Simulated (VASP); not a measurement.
# Shielding tensors and field gradients of CaCl2

What are the shielding tensors of CaCl2? The cell is of the fluorite type, one of the forms listed for this formula, which need not be the common one. The start is a computed cell from the Materials Project.

Calculated with VASP 6.6.1; LDA; plane waves and PAW (Ca_sv, Cl), in the first sound run; inputs show where later runs differ.

## 1. The structure

It takes space group Fm-3m (No. 225, cubic). Conventional cell: a = 6.710 Å, b = 6.710 Å, c = 6.710 Å, α = 90.00°, β = 90.00°, γ = 90.00°. Nearest to Ca lie 8 Cl at 2.91 Å. Nearest to Cl lie 4 Ca at 2.91 Å. Farther neighbours and most contacts between anions are not listed.

Coordinates:

```cif
data_structure
_symmetry_space_group_name_H-M 'Fm-3m'
_symmetry_Int_Tables_number 225
_cell_length_a 6.7099
_cell_length_b 6.7099
_cell_length_c 6.7099
_cell_angle_alpha 90.000
_cell_angle_beta 90.000
_cell_angle_gamma 90.000
_cell_volume 302.10
loop_
_atom_site_label
_atom_site_type_symbol
_atom_site_symmetry_multiplicity
_atom_site_Wyckoff_symbol
_atom_site_fract_x
_atom_site_fract_y
_atom_site_fract_z
_atom_site_occupancy
Ca1 Ca 4 a 0.00000 0.00000 0.00000 1
Cl1 Cl 8 c 0.25000 0.25000 0.75000 1
```

## 2. Ground state

A ground-state run shows first whether the cell has a gap, which the next steps need; its size sets how fine their mesh has to be.

Contents of INCAR:

```
SYSTEM = CaCl2
PREC = Accurate
ENCUT = 400
EDIFF = 1E-07
NELM = 100
ISMEAR = 0
SIGMA = 0.01
LREAL = .FALSE.
ALGO = Normal
GGA = CA
NBANDS = 18
LORBIT = 11
LWAVE = .FALSE.
LCHARG = .FALSE.
KPAR = 2
```

Contents of POSCAR:

```
CaCl2
1.0
    0.0000000000      3.3549712600      3.3549712600
    3.3549712600      0.0000000000      3.3549712600
    3.3549712600      3.3549712600      0.0000000000
Ca Cl
1 2
Direct
    0.0000000000      0.0000000000      0.0000000000
    0.7500000000      0.7500000000      0.7500000000
    0.2500000000      0.2500000000      0.2500000000
```

Contents of KPOINTS:

```
Automatic mesh
0
Gamma
5 5 5
0 0 0
```

PAW data sets: Ca_sv and Cl (PBE family, release 64).

Run with:

```sh
$ mpirun -np 2 vasp_std
```

Output:

```text
[banner, memory and clock lines left out]
running    2 mpi-ranks, on    1 nodes
 distrk:  each k-point on    1 cores,    2 groups
 distr:  one band on    1 cores,    1 groups

 POSCAR found type information on POSCAR CaCl
 POSCAR found :  2 types and       3 ions
|                                                                             |
|               ----> ADVICE to this user running VASP <----                  |
|                                                                             |
|     You enforced a specific xc type in the INCAR file but a different       |
|     [... a line on the potential file left out ...]
|     I HOPE YOU KNOW WHAT YOU ARE DOING!                                     |
|                                                                             |

 LDA part: xc-table for (Slater(with rela. corr.)+CA(PZ))
 , standard interpolation
 POSCAR, INCAR and KPOINTS ok, starting setup
 FFT: planning ... GRIDC
 FFT: planning ... GRID_SOFT
 FFT: planning ... GRID
 WAVECAR not read
 entering main loop
       N       E                     dE             d eps       ncg     rms          rms(c)
DAV:   1     0.165399481003E+03    0.16540E+03   -0.10120E+04   360   0.101E+03
DAV:   2    -0.492273295036E+01   -0.17032E+03   -0.16829E+03   476   0.261E+02
DAV:   3    -0.138261804815E+02   -0.89034E+01   -0.88672E+01   414   0.611E+01
DAV:   4    -0.142764782053E+02   -0.45030E+00   -0.44964E+00   666   0.114E+01
DAV:   5    -0.142782254282E+02   -0.17472E-02   -0.17436E-02   464   0.824E-01    0.499E+00
DAV:   6    -0.140885107203E+02    0.18971E+00   -0.42559E-01   406   0.341E+00    0.292E+00
DAV:   7    -0.140669948599E+02    0.21516E-01   -0.11795E-01   502   0.205E+00    0.104E+00
DAV:   8    -0.140662214669E+02    0.77339E-03   -0.14294E-02   484   0.829E-01    0.135E-01
DAV:   9    -0.140665081657E+02   -0.28670E-03   -0.15157E-03   494   0.237E-01    0.642E-02
DAV:  10    -0.140665553957E+02   -0.47230E-04   -0.27642E-04   442   0.104E-01    0.124E-02
DAV:  11    -0.140665567377E+02   -0.13420E-05   -0.23734E-05   526   0.366E-02    0.719E-03
DAV:  12    -0.140665568996E+02   -0.16189E-06   -0.40972E-06   476   0.106E-02    0.244E-03
DAV:  13    -0.140665570015E+02   -0.10186E-06   -0.40066E-07   462   0.514E-03    0.880E-04
DAV:  14    -0.140665570069E+02   -0.54347E-08   -0.11585E-08   272   0.104E-03
   1 F= -.14066557E+02 E0= -.14066557E+02  d E =-.405620E-78
```

Elapsed: 2.4 s, on 2 MPI ranks of Intel Xeon 6975P-C (Granite Rapids), shared host; peak memory 0.27 GiB.

Lines that name or quote the potential files are left out of all logs, and their timing lines are given in words.

Parts of OUTCAR (step 2):

```text
ion  position               nearest neighbor table
   1  0.000  0.000  0.000-   2 2.91   3 2.91   2 2.91   2 2.91   2 2.91   3 2.91   3 2.91   3 2.91

  LATTYP: Found a face centered cubic cell.
 ALAT       =     6.7099425200

 Subroutine GETGRP returns: Found 48 space group operations
 (whereof 48 operations were pure point group operations)

The static configuration has the point symmetry O_h .

 Found     10 irreducible k-points:

   k-points           NKPTS =     10   k-points in BZ     NKDIM =     10   number of bands    NBANDS=     18

   dimension x,y,z NGX =    32 NGY =   32 NGZ =   32
   dimension x,y,z NGXF=    64 NGYF=   64 NGZF=   64

   ENCUT  =  400.0 eV  29.40 Ry    5.42 a.u.   7.74  7.74  7.74*2*pi/ulx,y,z

   NELECT =      24.0000    total number of electrons

 k-points in reciprocal lattice and weights: Automatic mesh
   0.00000000  0.00000000  0.00000000       0.008
   0.20000000  0.00000000  0.00000000       0.064
   0.40000000  0.00000000  0.00000000       0.064
   0.20000000  0.20000000  0.00000000       0.048
   0.40000000  0.20000000  0.00000000       0.192
  -0.40000000  0.20000000  0.00000000       0.192
  -0.20000000  0.20000000  0.00000000       0.096
   0.40000000  0.40000000  0.00000000       0.048
  -0.40000000  0.40000000  0.00000000       0.096
  -0.40000000  0.40000000  0.20000000       0.192

 average (electrostatic) potential at core
       1 -46.7995       2 -92.8725       3 -92.8725

 E-fermi :   0.7702

 k-point     1 :       0.0000    0.0000    0.0000
  band No.  band energies     occupation
    ...
      8      -1.8244      2.00000
      9      -1.8244      2.00000
     10       0.2014      2.00000
     11       0.2014      2.00000
     12       0.2014      2.00000
     13       5.5604      0.00000
     14       5.7843      0.00000
     15       5.7843      0.00000
     16       8.1055      0.00000
     17       8.1055      0.00000
    ...

 k-point     2 :       0.2000    0.0000    0.0000
  band No.  band energies     occupation
    ...
      8      -1.6802      2.00000
      9      -1.6075      2.00000
     10      -0.3121      2.00000
     11      -0.0784      2.00000
     12      -0.0784      2.00000
     13       6.0225      0.00000
     14       6.0225      0.00000
     15       6.3895      0.00000
     16       7.2990      0.00000
     17       7.7791      0.00000
    ...

 k-point     3 :       0.4000    0.0000    0.0000
  band No.  band energies     occupation
    ...
      8      -1.3168      2.00000
      9      -1.2904      2.00000
     10      -0.9762      2.00000
     11      -0.6195      2.00000
     12      -0.6195      2.00000
     13       6.2166      0.00000
     14       6.2166      0.00000
     15       6.7248      0.00000
     16       7.7248      0.00000
     17       7.7248      0.00000
    ...

  Total       -1.6192740     -1.6192740     -1.6192740     -0.0000000      0.0000000      0.0000000
  in kB      -34.3506154    -34.3506154    -34.3506154     -0.0000000      0.0000000      0.0000000
  external PRESSURE =     -34.3506154 kB  Pullay stress =       0.0000000 kB

  energy-cutoff  :      400.00
  volume of cell :       75.53
      direct lattice vectors                 reciprocal lattice vectors
     0.000000000  3.354971260  3.354971260    -0.149032573  0.149032573  0.149032573
     3.354971260  0.000000000  3.354971260     0.149032573 -0.149032573  0.149032573
     3.354971260  3.354971260  0.000000000     0.149032573  0.149032573 -0.149032573

 POSITION                                       TOTAL-FORCE (eV/Angst)
 -----------------------------------------------------------------------------------
      0.00000      0.00000      0.00000         0.000000     -0.000000      0.000000
      5.03246      5.03246      5.03246         0.000000      0.000000      0.000000
      1.67749      1.67749      1.67749        -0.000000      0.000000     -0.000000
 -----------------------------------------------------------------------------------
    total drift:                                0.000000     -0.000000      0.000000

  FREE ENERGIE OF THE ION-ELECTRON SYSTEM (eV)
  ---------------------------------------------------
  free  energy   TOTEN  =       -14.0665570069 eV

  energy  without entropy=      -14.0665570069  energy(sigma->0) =      -14.06655701

 total charge
# of ion       s       p       d       tot
------------------------------------------
    1        2.017   5.834   0.189   8.040
    2        1.578   3.513   0.000   5.091
    3        1.578   3.513   0.000   5.091
--------------------------------------------------
tot          5.173  12.860   0.189  18.222

[... 3 further parts left out ...]
```

The gap is read on the k-mesh alone, so it is an upper bound where the band edges lie off the mesh. The PAW data sets were made with PBE, though LDA sets exist; this is a small mismatch.

This step gave:

```yaml
free_energy_toten: -14.07 eV
fermi_energy: 0.7702 eV
pressure: -3.435 GPa
gap_on_the_k_mesh: 4.747 eV
least_direct_gap_on_the_k_mesh: 4.980 eV
```

The cell has a gap of 4.75 eV on this mesh and a pressure of -3.4 GPa, which holds the misfit of the given cell and coordinates with this functional, and any error of cutoff, mesh and data sets.

[end of part 1 of 3]

[Lines on the potential files, build, host, timing and source positions are cut from VASP's logs without a mark.]

[Logs are printed without paths, hosts, clocks, repeated set-up lines and the standing remarks that a program may print on its own settings, such as how far it seeks lower states.]

[Hosts, paths, dates, database ids (printed as entryN), source tags and the programs' standing remarks are cut or masked in the printed files.]
